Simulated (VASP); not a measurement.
# LiHPd (P4/mmm) in VASP: further runs, part 3 of 3

VASP 6.6.1. Earlier steps stand in the parts before.

### 5 Single point, r2SCAN+D4

This run uses another cell than the first one, of 10.05 Å³/atom.

Input file POSCAR:

```
LiHPd
1.0
    2.7794670000      0.0000000000      0.0000000000
    0.0000000000      2.7794670000      0.0000000000
    0.0000000000      0.0000000000      3.9043150000
Li H Pd
1 1 1
Direct
    0.5000000000      0.5000000000      0.5000000000
    0.5000000000      0.5000000000      0.0000000000
    0.0000000000      0.0000000000      0.0000000000
```

Input file INCAR.step1:

```
SYSTEM = LiHPd
PREC = Accurate ; ENCUT = 520
ISMEAR = 1 ; SIGMA = 0.05
LREAL = .FALSE. ; LASPH = .TRUE.
NELM = 100 ; NBANDS = 14
GGA = PE ; ALGO = Normal
EDIFF = 1E-4 ; LWAVE = .TRUE.
LCHARG = .FALSE.
```

Input file INCAR.step2:

```
SYSTEM = LiHPd
PREC = Accurate ; ENCUT = 520
EDIFF = 1E-7 ; ISMEAR = 1
SIGMA = 0.05 ; LREAL = .FALSE.
LASPH = .TRUE. ; NELM = 100
ALGO = Normal ; ISIF = 2
LWAVE = .FALSE. ; LCHARG = .FALSE.
METAGGA = R2SCAN ; LMIXTAU = .TRUE.
IVDW = 13 ; VDW_S6 = 1.0
VDW_S8 = 0.6018749 ; VDW_A1 = 0.51559235
VDW_A2 = 5.77342911 ; NBANDS = 14
ISTART = 1
```

Input file KPOINTS:

```
regular mesh
0
G
  8 8 6
  0 0 0
```

Potentials or basis: VASP PAW PBE potentials, release 64 (Li_sv, H, Pd).

Run with:

```sh
$ cat potpaw_PBE.64/Li_sv/POTCAR potpaw_PBE.64/H/POTCAR potpaw_PBE.64/Pd/POTCAR > POTCAR
$ cp INCAR.step1 INCAR
$ mpirun -np 1 vasp_std > vasp.out
$ cp INCAR.step2 INCAR
$ mpirun -np 1 vasp_std > vasp.out
```

OUTCAR:

```text
SYSTEM = LiHPd
   PREC = Accurate
   ENCUT = 520
   EDIFF = 1E-7
   ISMEAR = 1
   LREAL = .FALSE.
   LASPH = .TRUE.
   NELM = 100
   ISIF = 2
   METAGGA = R2SCAN
   IVDW = 13
   ISTART = 1

 ion  position               nearest neighbor table
   1  0.500  0.500  0.500-   3 2.77   3 2.77   3 2.77   3 2.77   3 2.77   3 2.77   3 2.77   3 2.77

   2  0.500  0.500  0.000-   3 1.97   3 1.97   3 1.97   3 1.97
   3  0.000  0.000  0.000-   2 1.97   2 1.97   2 1.97   2 1.97   1 2.77   1 2.77   1 2.77   1 2.77
                             1 2.77   1 2.77   1 2.77   1 2.77

  LATTYP: Found a simple tetragonal cell.
 ALAT       =     2.7794670000
 C/A-ratio  =     1.4046991743

  Lattice vectors:

 A1 = (   2.7794670000,   0.0000000000,   0.0000000000)
 A2 = (   0.0000000000,   2.7794670000,   0.0000000000)
 A3 = (   0.0000000000,   0.0000000000,   3.9043150000)

Analysis of symmetry for initial positions (statically):
=====================================================================
 Subroutine PRICEL returns:
 Original cell was already a primitive cell.

 Routine SETGRP: Setting up the symmetry group for a
 simple tetragonal supercell.

 Subroutine GETGRP returns: Found 16 space group operations
 (whereof 16 operations were pure point group operations)
 out of a pool of 16 trial point group operations.

The static configuration has the point symmetry D_4h.

Analysis of symmetry for dynamics (positions and initial velocities):
=====================================================================
 Subroutine PRICEL returns:
 Original cell was already a primitive cell.

 Routine SETGRP: Setting up the symmetry group for a
 simple tetragonal supercell.

 Subroutine GETGRP returns: Found 16 space group operations
 (whereof 16 operations were pure point group operations)
 out of a pool of 16 trial point group operations.

The dynamic configuration has the point symmetry D_4h.

 Subroutine INISYM returns: Found 16 space group operations
 (whereof 16 operations are pure point group operations),
 and found     1 'primitive' translations

[... 131 lines left out ...]
 maximum number of plane-waves:       830
 NGX is ok and might be reduce to    24
   NGX = 11   NGY = 11   NGZ = 15

 number of electron      14.0000009 magnetization

 Free energy of the ion-electron system (eV)
  ---------------------------------------------------
  ext. energy  EPLUGINS =         0.00000000
  ---------------------------------------------------
  free energy    TOTEN  =       -30.02440475 eV

  energy without entropy =      -30.02391703  energy(sigma->0) =      -30.02424218

 E-fermi :   6.3095     XC(G=0): -11.6442

 val. band max:        6.2792923145   @ k =   0.5000   0.0000   0.5000
 cond. band min:       6.3132728909   @ k =   0.3750   0.3750   0.3333
 fundamental gap:      0.0339805764
 Fermi energy:         6.3094949854

 k-point     1 :       0.0000    0.0000    0.0000
  band No.  band energies     occupation
      1     -41.3213      2.00000
      2      -3.4076      2.00000
      3       1.3153      2.00000
      4       1.7722      2.00000
      5       4.1592      2.00000
      6       4.1592      2.00000
      7       4.6502      2.00000
      8       7.9094      0.00000
      9      12.0759      0.00000
     10      17.2942      0.00000
     11      17.2942      0.00000
     12      21.8891      0.00000
     13      22.2470      0.00000
     14      26.2108      0.00000
[... 377 lines left out ...]
      1     -41.3004      2.00000
      2      -0.1570      2.00000
      3       1.8270      2.00000
      4       1.9490      2.00000
      5       2.8419      2.00000
      6       4.0266      2.00000
      7       4.1552      2.00000
      8       7.4980      0.00000
      9      12.9894      0.00000
     10      13.1519      0.00000
     11      16.0257      0.00000
     12      20.4615      0.00000
     13      21.4596      0.00000
     14      21.9515      0.00000

 [... further k-points ...]

------------------------ aborting loop because EDIFF is reached ----------------------------------------

  DFT-D4 for vdW energy calculation

  Edisp (eV):   -0.26261

  FORCE on cell =-STRESS in cart. coord.  units (eV):
  Direction    XX          YY          ZZ          XY          YZ          ZX
  --------------------------------------------------------------------------------------
  -------------------------------------------------------------------------------------
  Total      -0.21208    -0.21208    -0.36551     0.00000     0.00000     0.00000
  in kB     -11.26551   -11.26551   -19.41529     0.00000     0.00000     0.00000
  external pressure =      -13.98 kB  Pullay stress =        0.00 kB

 VOLUME and BASIS-vectors are now :
 -----------------------------------------------------------------------------
  energy-cutoff  :      520.00
  volume of cell :       30.16
      direct lattice vectors                 reciprocal lattice vectors
     2.779467000  0.000000000  0.000000000     0.359781210  0.000000000  0.000000000
     0.000000000  2.779467000  0.000000000     0.000000000  0.359781210  0.000000000
     0.000000000  0.000000000  3.904315000     0.000000000  0.000000000  0.256126875

 POSITION                                       TOTAL-FORCE (eV/Angst)
 -----------------------------------------------------------------------------------
      1.38973      1.38973      1.95216         0.000000      0.000000      0.000000
      1.38973      1.38973      0.00000         0.000000      0.000000      0.000000
      0.00000      0.00000      0.00000         0.000000      0.000000      0.000000
 -----------------------------------------------------------------------------------
    total drift:                                0.000000      0.000000      0.000000

  FREE ENERGIE OF THE ION-ELECTRON SYSTEM (eV)
  ---------------------------------------------------
  free  energy   TOTEN  =       -30.2870123492 eV

  energy  without entropy=      -30.2865246223  energy(sigma->0) =      -30.28684977
```

OUTCAR.step1:

```text
SYSTEM = LiHPd
   PREC = Accurate
   ENCUT = 520
   ISMEAR = 1
   LREAL = .FALSE.
   LASPH = .TRUE.
[... 636 lines left out ...]
      1.38973      1.38973      1.95216         0.000000      0.000000      0.000000
      1.38973      1.38973      0.00000         0.000000      0.000000      0.000000
      0.00000      0.00000      0.00000         0.000000      0.000000      0.000000
 -----------------------------------------------------------------------------------
    total drift:                                0.000000      0.000000      0.000000

  FREE ENERGIE OF THE ION-ELECTRON SYSTEM (eV)
  ---------------------------------------------------
  free  energy   TOTEN  =       -11.7210786736 eV

  energy  without entropy=      -11.7206334474  energy(sigma->0) =      -11.72093026
```

OSZICAR.step1:

```text
N       E                     dE             d eps       ncg     rms          rms(c)
DAV:   1     0.624765469932E+02    0.62477E+02   -0.65191E+03  1680   0.100E+03
DAV:   2    -0.819752125751E+01   -0.70674E+02   -0.65153E+02  2058   0.214E+02
DAV:   3    -0.122418161326E+02   -0.40443E+01   -0.39981E+01  2994   0.398E+01
DAV:   4    -0.123355553528E+02   -0.93739E-01   -0.93722E-01  1994   0.545E+00
DAV:   5    -0.123362334161E+02   -0.67806E-03   -0.67805E-03  2212   0.450E-01    0.781E+00
DAV:   6    -0.118367198319E+02    0.49951E+00   -0.39204E+00  1872   0.143E+01    0.345E+00
DAV:   7    -0.117361411235E+02    0.10058E+00   -0.40634E-01  1818   0.480E+00    0.184E+00
DAV:   8    -0.117217332532E+02    0.14408E-01   -0.15013E-02  2284   0.789E-01    0.371E-01
DAV:   9    -0.117211353652E+02    0.59789E-03   -0.33959E-03  1908   0.414E-01    0.129E-01
DAV:  10    -0.117210786736E+02    0.56692E-04   -0.21814E-04  1964   0.969E-02
   1 F= -.11721079E+02 E0= -.11720930E+02  d E =-.445226E-03
```

Wall time 2.1 min (1 thread of AMD EPYC 7R43 (Zen 3), shared host); peak memory 0.13 GiB.

Results:

* Free energy: -30.2870 eV
* Band gap on the k mesh: zero (bands 7 and 8 overlap by 6.21 eV)
* Dispersion energy per atom: -0.088 eV

Caveat: the cutoff is under 1.25 times the usual one of these potentials, so pressure, stress and relaxed cells hold a basis-set (Pulay) error; the PAW data sets were made with another functional, which shifts forces and pressure a little.

### 6 Single point, r2SCAN+D4

This run uses another cell than the first one, of 10.26 Å³/atom.

Input file POSCAR:

```
LiHPd
1.0
    2.7978746027      0.0000000000      0.0000000000
    0.0000000000      2.7978746027      0.0000000000
    0.0000000000      0.0000000000      3.9301721443
Li H Pd
1 1 1
Direct
    0.5000000000      0.5000000000      0.5000000000
    0.5000000000      0.5000000000      0.0000000000
    0.0000000000      0.0000000000      0.0000000000
```

INCAR.step1: that of step 5 with these lines changed.

```diff
@@ -4,3 +4,3 @@
 LREAL = .FALSE. ; LASPH = .TRUE.
-NELM = 100 ; NBANDS = 14
+NELM = 80 ; NBANDS = 14
 GGA = PE ; ALGO = Normal
```

Input file INCAR.step2:

```
SYSTEM = LiHPd
PREC = Accurate ; ENCUT = 520
EDIFF = 1E-6 ; ISMEAR = 1
SIGMA = 0.05 ; LREAL = .FALSE.
LASPH = .TRUE. ; NELM = 80
ALGO = Normal ; ISIF = 2
LWAVE = .FALSE. ; LCHARG = .TRUE.
METAGGA = R2SCAN ; LMIXTAU = .TRUE.
IVDW = 13 ; VDW_S6 = 1.0
VDW_S8 = 0.6018749 ; VDW_A1 = 0.51559235
VDW_A2 = 5.77342911 ; LELF = .TRUE.
LVHAR = .TRUE. ; NBANDS = 14
ISTART = 1
```

Input file KPOINTS:

```
Automatic mesh
0
G
  8 8 6
  0 0 0
```

Potentials or basis: VASP PAW PBE potentials, release 64 (Li_sv, H, Pd).

Run with:

```sh
$ cat potpaw_PBE.64/Li_sv/POTCAR potpaw_PBE.64/H/POTCAR potpaw_PBE.64/Pd/POTCAR > POTCAR
$ cp INCAR.step1 INCAR
$ mpirun -np 1 vasp_std > vasp.out
$ cp INCAR.step2 INCAR
$ mpirun -np 1 vasp_std > vasp.out
```

Wall time 1.9 min (1 thread of AMD EPYC 7R43 (Zen 3), shared host); peak memory 0.14 GiB.

Results (log left out):

| Property | Result |
| --- | --- |
| Free energy | -30.2796 eV |
| Band gap on the k mesh | zero (bands 7 and 8 overlap by 6.07 eV) |
| Dispersion energy per atom | -0.086 eV |

Levels at points of the mesh, in eV from the Fermi level:
| k point | band 4 | band 5 | band 6 | band 7 | band 8 | band 9 | band 10 | band 11 |
| --- | --- | --- | --- | --- | --- | --- | --- | --- |
| (0.00, 0.00, 0.00) | -4.45 | -2.12 | -2.12 | -1.64 | 1.61 | 5.66 | 10.87 | 10.87 |
| (0.50, 0.00, 0.00) | -4.27 | -3.75 | -3.03 | -1.93 | 1.14 | 6.94 | 8.06 | 9.17 |
| (0.50, 0.50, 0.00) | -3.56 | -2.77 | -0.57 | 1.81 | 1.81 | 4.63 | 6.51 | 8.49 |
| (0.00, 0.00, 0.50) | -2.56 | -2.39 | -2.25 | -2.25 | -1.64 | 10.56 | 13.46 | 13.97 |
| (0.50, 0.00, 0.50) | -4.57 | -3.00 | -2.09 | -2.01 | 0.01 | 3.36 | 7.20 | 11.82 |
| (0.50, 0.50, 0.50) | -4.09 | -1.98 | -0.57 | 4.43 | 4.55 | 4.55 | 5.99 | 6.90 |

Caveat: the cutoff is under 1.25 times the usual one of these potentials, so pressure, stress and relaxed cells hold a basis-set (Pulay) error; the PAW data sets were made with another functional, which shifts forces and pressure a little.

### 7 Summary

| cell | gap on the mesh (eV) |
| --- | --- |
| a = 2.723, b = 2.723, c = 3.825 Å, 3 atoms | none |
| a = 2.742, b = 2.742, c = 3.852 Å, 3 atoms | none |
| a = 2.761, b = 2.761, c = 3.878 Å, 3 atoms | none |
| a = 2.779, b = 2.779, c = 3.904 Å, 3 atoms | none |
| a = 2.798, b = 2.798, c = 3.930 Å, 3 atoms | none |

Alike in all rows: task single point; level r2SCAN+D4; potentials or basis VASP PAW PBE potentials, release 64 (Li_sv, H, Pd); no spin polarisation; k mesh 8 × 8 × 6; cutoff (eV) 520; smearing methfessel-paxton 0.05 eV.

Caveats: the cutoff is under 1.25 times the usual one of these potentials, so pressure, stress and relaxed cells hold a basis-set (Pulay) error; the PAW data sets were made with another functional, which shifts forces and pressure a little.

Total energies depend on the potentials used, so only differences within one code and one set of settings carry meaning.
